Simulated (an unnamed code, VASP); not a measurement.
# BeS: VASP beside the unnamed code, part 2 of 2

One calculation is typed for both programs; each brings its own data sets. How far apart do they land? The cell is taken from a series of runs on this material, whose earlier steps may have relaxed, scaled, displaced or heated it; both programs get it as it stands.

VASP 6.6.1 and the unnamed code.

So far: Set-up; VASP: zone-centre phonons, PBE.

**3. The unnamed code: zone-centre phonons, PBE**

Level of this step: the unnamed code beside VASP: Kohn-Sham DFT, plane waves, PBE (unnamed code).

The unnamed code runs on its default PAW (the set named soft_2) files.

The same cell, functional and mesh now go to the unnamed code, which takes its cutoff from its data sets.

input.yaml reads:

```yaml
crystal:
  lattice:
    - [0.0, 2.4380063198, 2.4380063198]
    - [2.4380063198, 0.0, 2.4380063198]
    - [2.4380063198, 2.4380063198, 0.0]
  atoms:
    - { symbol: Be, position: [0.0, 0.0, 0.0] }
    - { symbol: S, position: [0.25, 0.25, 0.25] }
kpoints:
  mp_grid: { grid: [8, 8, 8] }
hamiltonian:
  xc: pbe
scf:
  occupations: { method: fixed }
output:
  eigenvalues: true
phonons:
  method: dfpt
  dielectric: true
  rigid_motions: translations
  qmesh: [4, 4, 4]
  temperatures: { t_max: 1000, t_step: 50 }
  qpath:
    path:
      - [[0.0, 0.0, 0.0], [-0.5, -0.5, 0.0], [-0.375, -0.375, 0.25]]
      - [[-0.375, 0.0, 0.375], [0.0, 0.0, 0.0], [0.0, 0.0, 0.5], [-0.5, -0.25, 0.25], [-0.5, -0.5, 0.0]]
    npoints: 10
```

Launch:

```bash
$ dft run input.yaml --threads 2 --pin off --max-ram 5120MiB --backend cpu --events-out ev --progress --plain --runs-dir out
```

Numbers of over 12 decimals in the logs are rounded to 6 here.

What it wrote:

```text
Warning: phonons: the dynamical matrix that this run interpolates holds no multipole term above the dipole-dipole one, and a site of this crystal is no centre of inversion, so its interpolated transverse optical and acoustic branches and sound speeds can stay off near Gamma, and the density of states and the thermodynamics with them. What a run solves at a wave vector of phonons.qpoints, Gamma apart, where the deck admits one, is free of this, and under fd what a larger phonons.supercell samples
Engine: dft, aarch64-unknown-linux-gnu
Pseudopotentials: kind: paw
Pseudopotential: Be, paw, valence charge 2, recommended cutoff 420 eV (normal), Be.paw
Pseudopotential: S, paw, valence charge 6, recommended cutoff 420 eV (normal), S.paw
Functional definition: PBE
  parameter kappa = 0.804
  parameter beta = 0.066725
  exchange = pbe_x(kappa = kappa, mu = beta*pi^2/3)
  correlation = pbe_c(beta = beta)
Crystal: 2 atoms, lattice volume = 28.982 Å³
Basis set: ecut = 420 eV, 537 PW (Γ), exchange–correlation on 48×48×48 points (8 copies of the dense FFT grid, shifted against one another)
Bands: 8, of which v1, the nominal top of the filled ones, is band 4 counted from 1 (3 counted from 0)
Symmetry: 24 space group operations
k-points: 95 of 512 (irreducible under 4 space group operations, time reversal used)
Non-local potential: Be, projectors of the file, l = 0: 2, l = 1: 2, l = 2: 1
Non-local potential: S, projectors of the file, l = 0: 2, l = 1: 2, l = 2: 2
PAW form: soft (Blöchl's): semilocal exchange-correlation on the pseudo side does not see the compensation charge
PAW one-centre angular grid: Be, 110 points (default); XC on 64 Gauss nodes
PAW one-centre angular grid: S, 110 points (default); XC on 64 Gauss nodes
Initial density: superposition of atomic densities (neutral atoms: chi_scale 0, normalization atom), corrected by the library's trained network
Initial wavefunctions: pseudopotential atomic-orbital guess
Functional: x = pbe(κ = 0.804, μ = 0.219515), c = pbe(β = 0.066725)
SCF iter   1: F=—  HF=-996.965832 eV  |F-HF|=—  |Δ(HF+E_count)|=         —  Δρ=6.80e-4  dr2=1.18e-4  ethr=1.77e-3  ⟨swp⟩=4.7  Hψ=5488  notcnv=0  defer=149
preconditioner: auto → none  [insulator: Δε(μ)=3.144 eV  Ē_g=12.697 eV  n_scr=0 (ndim 8)  ℏωp=19.5 eV  f_vac=0.000  ε∞_Penn≈3.4]
SCF iter   2: F=—  HF=-996.965411 eV  |F-HF|=—  |Δ(HF+E_count)|=   4.21e-4  Δρ=4.68e-4  dr2=6.10e-5  ethr=1.48e-6  ⟨swp⟩=2.3  Hψ=2077  notcnv=0  defer=175
SCF iter   3: F=—  HF=-996.965428 eV  |F-HF|=—  |Δ(HF+E_count)|=   1.67e-5  Δρ=1.65e-4  dr2=3.17e-6  ethr=7.62e-7  ⟨swp⟩=2.1  Hψ=1079  notcnv=0  defer=150
SCF iter   4: F=—  HF=-996.965457 eV  |F-HF|=—  |Δ(HF+E_count)|=   2.91e-5  Δρ=5.88e-5  dr2=6.82e-7  ethr=3.96e-8  ⟨swp⟩=2.4  Hψ=1112  notcnv=0  defer=24
SCF iter   5: F=—  HF=-996.965461 eV  |F-HF|=—  |Δ(HF+E_count)|=   4.22e-6  Δρ=1.71e-5  dr2=1.04e-7  ethr=8.53e-9  ⟨swp⟩=2.6  Hψ=1123  notcnv=0
SCF iter   6: F=—  HF=-996.965461 eV  |F-HF|=—  |Δ(HF+E_count)|=   2.42e-8  Δρ=3.12e-6  dr2=3.56e-9  ethr=1.30e-9  ⟨swp⟩=2.7  Hψ=1189  notcnv=0
SCF iter   7: F=-996.965461 eV  HF=-996.965461 eV  |F-HF|=2.97e-11  |Δ(HF+E_count)|=  8.69e-10  Δρ=3.36e-7  dr2=4.28e-11  ethr=1.25e-12  ⟨swp⟩=6.8  Hψ=5157  notcnv=0
SCF 1 converged in 7 iterations: F = -996.965461 eV  dr2 = 4.28e-11
  greatest PAW one-centre occupation: 0.848 electrons in one spin orbital (limit 2), on the S atom at site 1 (counted from 0), in its partial waves of l = 0
DFPT response loops at Γ: preconditioner auto → none (the input reference at scf.mixing.eps_inf says where Resta's filter doesn't serve); β = 0.50; Broyden in place of MSR1
── the response to a field inside a basis, on 8×8×8 k-points: an SCF that follows is theirs, and a resumed run solves both again ──
Bands: 5, of which v1, the nominal top of the filled ones, is band 4 counted from 1 (3 counted from 0)
k-points: 60 of 512 (irreducible under 6 space group operations, time reversal used)
Initial density: handed on by an earlier stage of this run
Initial wavefunctions: pseudopotential atomic-orbital guess (no wavefunctions were taken with the density)
Eigensolver: Dense (60 Hₖ)
SCF iter   1: F=—  HF=-996.965178 eV  |F-HF|=—  |Δ(HF+E_count)|=         —  Δρ=5.63e-5  dr2=1.91e-7  ethr=1.00e-1
preconditioner: auto → none  [insulator: Δε(μ)=3.384 eV  Ē_g=10.429 eV  n_scr=0 (ndim 8)  ℏωp=19.5 eV  f_vac=0.000  ε∞_Penn≈4.5]
SCF iter   2: F=-996.965179 eV  HF=-996.965178 eV  |F-HF|=2.24e-7  |Δ(HF+E_count)|=   6.24e-7  Δρ=2.91e-5  dr2=4.13e-8  ethr=2.39e-9
SCF 1 converged in 2 iterations: F = -996.965179 eV  dr2 = 4.13e-8
DFPT response loops at Γ: mixed as the last ones told, above
NSCF: frozen V_eff on 29 k-points
NSCF: frozen V_eff on 576 k-points
DFPT response loops at q = (0, 0, 0.25) (fractional): mixed as the last ones told, above
NSCF: frozen V_eff on 300 k-points
DFPT response loops at q = (0, 0, -0.5) (fractional): preconditioner auto → Resta (q_TF=auto, 2.201 Å⁻¹)  ε∞=4.4 (no band partly filled); β = 1.00, the filter's whole step (`scf.mixing.beta` (0.50) is not read by the response loops at its default; to damp them type it under 1.00, their step now; it binds the ground state too); Broyden in place of MSR1
NSCF: frozen V_eff on 328 k-points
[...]
Internal energy: -996.965461 eV  (E = F + TS)
E sigma→0 (E₀):  -996.965461 eV
Fermi energy:    5.156692 eV
--- Per-component energies (eV) ---
  E_band       = 0.472486
  E_kinetic    = 127.852868
  E_local      = -117.444342  (includes V_loc(G=0)·N_el)
  E_nonlocal   = 32.721912
  E_hartree    = 36.173433
  E_xc         = -117.135599
  E_vxc        = -108.605474  (∫ρ·V_xc dr)
  E_paw        = -659.918166  (= ΣΔE_a)
  E_vpaw       = -6.399304  (= ΣTr[D̂ρ^β])
  E_aug_tail   = 0.000001  (compensation charges beyond the density's cutoff)
  E_ewald      = -299.215568
  E_smearing   = -0.000000  (= −TS)
  E_closure    = 0.000000  (closes the sum)
  Σ components = -996.965461   (vs F -996.965461, Δ=0.00e0)
--- Band table (eV; the first three rows and the last of 95) ---
  k-point 0: bands = ["-8.4281", "5.1567", "5.1567", "5.1567", "10.8149", "10.8149", "10.8149", "10.9089"]
  k-point 1: bands = ["-8.2546", "3.9748", "4.9626", "4.9626", "10.7136", "11.1625", "11.1625", "12.2043"]
  k-point 2: bands = ["-7.7777", "1.9058", "4.5740", "4.5740", "10.6525", "11.6980", "11.6980", "14.2993"]
  k-point 94: bands = ["-6.2828", "0.9648", "1.3736", "1.8880", "11.6029", "13.2229", "13.5254", "13.8908"]
--- Phonons (Γ-DFPT): 2 representative perturbations + reference, on 95 of 512 k-points (Σ response iterations 6) ---
  k mesh reduced under 4 symmetry operations, with k and −k counted as one. Each operation leaves every solved perturbation unchanged. A smaller set is not considered because the run solves the response to a homogeneous field
  ASR residual: 2.269e-4 → 0.000e0 eV/Å²; symmetrization residual: 3.084e-7 eV/Å²
  ASR residual per site (eV/Å²): 7.44e-5 2.27e-4
  Γ frequencies (cm⁻¹): 0.00 0.00 0.00 557.81 557.81 557.81
  ε∞ (high-frequency dielectric tensor):
        5.245068     0.000000     0.000000
        0.000000     5.245068     0.000000
        0.000000     0.000000     5.245068
  ε⁰ (static dielectric tensor: ions relaxed, cell fixed):
        7.281666     0.000000     0.000000
        0.000000     7.281666     0.000000
        0.000000     0.000000     7.281666
  ε⁰ − ε∞ (ionic part):
        2.036598     0.000000     0.000000
        0.000000     2.036598     0.000000
        0.000000     0.000000     2.036598
  softest optical mode at Γ: 557.81 cm⁻¹; the repairs (sum rule, projections) moved no ω² at Γ by more than (1.52 cm⁻¹)²
  Born effective charges Z* (e; rows j = field, columns β = displacement):
    site 0:
         1.62039    0.00000    0.00000
        -0.00000    1.62039    0.00000
         0.00000    0.00000    1.62039
    site 1:
        -1.62039   -0.00000   -0.00000
         0.00000   -1.62039   -0.00000
        -0.00000   -0.00000   -1.62039
  Z* charge neutrality: 2.184e-4 e pre-enforcement
  solved inside a basis spanned on kpoints, on 8×8×8 k-points, its susceptibility summed on 12×12×12: ε∞ is read to err by 1.3e-2, Z* by 6.6e-3 e (field_mesh: kpoints solves on kpoints); Z* is corrected for what the basis lacks
  optical modes at Γ without the LO–TO term, one row a degenerate level:
      ω (cm⁻¹)  modes    IR ((D/Å)²/amu)
        557.81      3            25.8332
  optical modes at Γ + LO–TO along q̂ = [1.0000, 0.0000, 0.0000]:
      ω (cm⁻¹)  modes    IR ((D/Å)²/amu)
        557.81      2            17.2221
        657.25      1             8.6111
  optical modes at Γ + LO–TO along q̂ = [0.0000, 1.0000, 0.0000]:
      ω (cm⁻¹)  modes    IR ((D/Å)²/amu)
        557.81      2            17.2221
        657.25      1             8.6111
  optical modes at Γ + LO–TO along q̂ = [0.0000, 0.0000, 1.0000]:
      ω (cm⁻¹)  modes    IR ((D/Å)²/amu)
        557.81      2            17.2221
        657.25      1             8.6111
--- Phonons (arbitrary-q DFPT): 8 irreducible q on the 4×4×4 mesh ---
  q = [0.0000, 0.0000, 0.0000] (star 1, of the zone-centre solve; hermiticity 7.66e-8, symmetrization 2.65e-15): 0.00 0.00 0.00 557.81 557.81 557.81
  q = [0.0000, 0.0000, 0.2500] (star 8, 2 solved perturbations on 288 of 512 k-point pairs; hermiticity 5.96e-8, symmetrization 3.30e-9): 125.07 125.07 252.38 543.79 543.79 634.71
  q = [0.0000, 0.0000, -0.5000] (star 4, 2 solved perturbations on 150 of 512 k-point pairs; hermiticity 2.05e-7, symmetrization 2.17e-7): 165.58 165.58 367.55 536.98 536.98 603.77
  q = [0.0000, 0.2500, 0.2500] (star 6, 4 solved perturbations in 528 linear systems a pass and spin channel, the states on 164 of 512 k-point pairs; hermiticity 4.78e-8, symmetrization 9.04e-10): 173.33 173.33 255.73 524.32 524.32 653.69
  q = [0.0000, 0.2500, -0.5000] (star 24, 4 solved perturbations in 1600 linear systems a pass and spin channel, the states on 512 of 512 k-point pairs; hermiticity 3.28e-8, symmetrization 1.24e-9): 208.33 259.39 336.41 514.40 520.78 603.89
  q = [0.0000, 0.2500, -0.2500] (star 12, 4 solved perturbations in 904 linear systems a pass and spin channel, the states on 288 of 512 k-point pairs; hermiticity 4.16e-8, symmetrization 1.03e-14): 182.60 254.17 309.30 527.29 533.10 591.06
  q = [0.0000, -0.5000, -0.5000] (star 3, 4 solved perturbations in 308 linear systems a pass and spin channel, the states on 95 of 512 k-point pairs; hermiticity 2.88e-9, symmetrization 1.43e-9): 234.29 234.29 368.14 499.40 499.40 650.20
  q = [0.2500, -0.5000, -0.2500] (star 6, 4 solved perturbations in 502 linear systems a pass and spin channel, the states on 164 of 512 k-point pairs; hermiticity 8.13e-7, symmetrization 4.06e-7): 272.53 282.26 327.61 507.46 530.69 567.70
  sum rule: each row above includes the acoustic sum rule's correction from the zone centre's row sums; it moved no ω² by more than (1.50 cm⁻¹)²
  mesh force constants: q→R imaginary residual 1.16e-18; ASR residual 2.269e-4 → 0.000e0 eV/Å²; symmetrization residual 7.105e-15 eV/Å²
  interpolated dispersion: 63 rows × 6 modes
  density of states and harmonic sums: on the 24×24×24 q-mesh, interpolated from the force constants of a 4×4×4 supercell (with the dipole–dipole term)
  largest difference from the sums on the solved wave vectors: F 8.85e-3 eV, S 1.29e-5 and C_V 3.99e-6 eV/K
  zero-point energy: 0.148105 eV/cell   skipped modes (ω ≤ 0): 3   left out of the sums: 3.62e-5 of the cell's modes: C_V's classical limit lies that fraction below 3 k_B per atom; for a crystal, a wire or a layer, F and S can be off by more, and a phonons.interpolated_qmesh denser along its periods is the remedy for the sampling
[key lines of the parts left out:]
SCF converged after 7 iterations
Free energy (F): -996.965461 eV
```

It took 43 s on 2 threads of Arm Neoverse V2, shared host.

The column dr2 measures how far the density is from self-consistency, as an energy; F and HF (Harris–Foulkes) agree once it is small.

**4. Differences**

Known differences besides the potentials themselves: fixed occupations in the unnamed code, narrow Gaussian smearing in VASP; VASP's run holds the zone centre alone; VASP's response is taken on the typed mesh, the unnamed code refines its own for the field response alone; the cutoff is 420 eV in the unnamed code and 600 eV in VASP. Total energies have different zeros and are not compared.

The two programs side by side:

| quantity | unnamed code | VASP | difference |
| --- | --- | --- | --- |
| ε∞ xx | 5.25 | 5.28 | -0.75 % |
| ε∞ yy | 5.25 | 5.28 | -0.75 % |
| ε∞ zz | 5.25 | 5.28 | -0.75 % |
| Born charge of Be1 (mean of the diagonal) (e) | 1.62 | 1.63 | -0.01 |
| Born charge of S2 (mean of the diagonal) (e) | -1.62 | -1.63 | +0.01 |
| optical mode 1 to 3 (cm⁻¹) | 557.8 | 557.2 | +0.12 % |

Modes are paired by rising frequency, not by their patterns, so a pair may set unlike modes beside each other; they are those without the splitting of longitudinal modes.

**5. Outcome**

```
r.m.s. difference of the optical zone-centre modes, each program's sorted by frequency (zone-centre phonons, PBE) : 0.65 cm⁻¹
difference in ε∞ xx (zone-centre phonons, PBE)                                                                    : -0.7 %
```

**Reading.** The r.m.s. difference of the optical zone-centre modes, each program's sorted by frequency is 0.65 cm⁻¹ (zone-centre phonons, PBE). Among the rows given in per cent, the largest difference of the zone-centre phonons, PBE pair is in ε∞ xx, -0.7 %. Such differences can come from data sets, numerical settings and the points named under the comparisons, not from the functional's error against experiment.

[Lines on the potential files, build, host, timing and source positions are cut from VASP's logs without a mark.]

[Logs are printed without paths, hosts, clocks, repeated set-up lines and the standing remarks that a program may print on its own settings, such as how far it seeks lower states.]

[Hosts, paths, dates, database ids (printed as entryN), source tags and the programs' standing remarks are cut or masked in the printed files.]

[VASP runs that did not converge can be left out without a line of their own.]
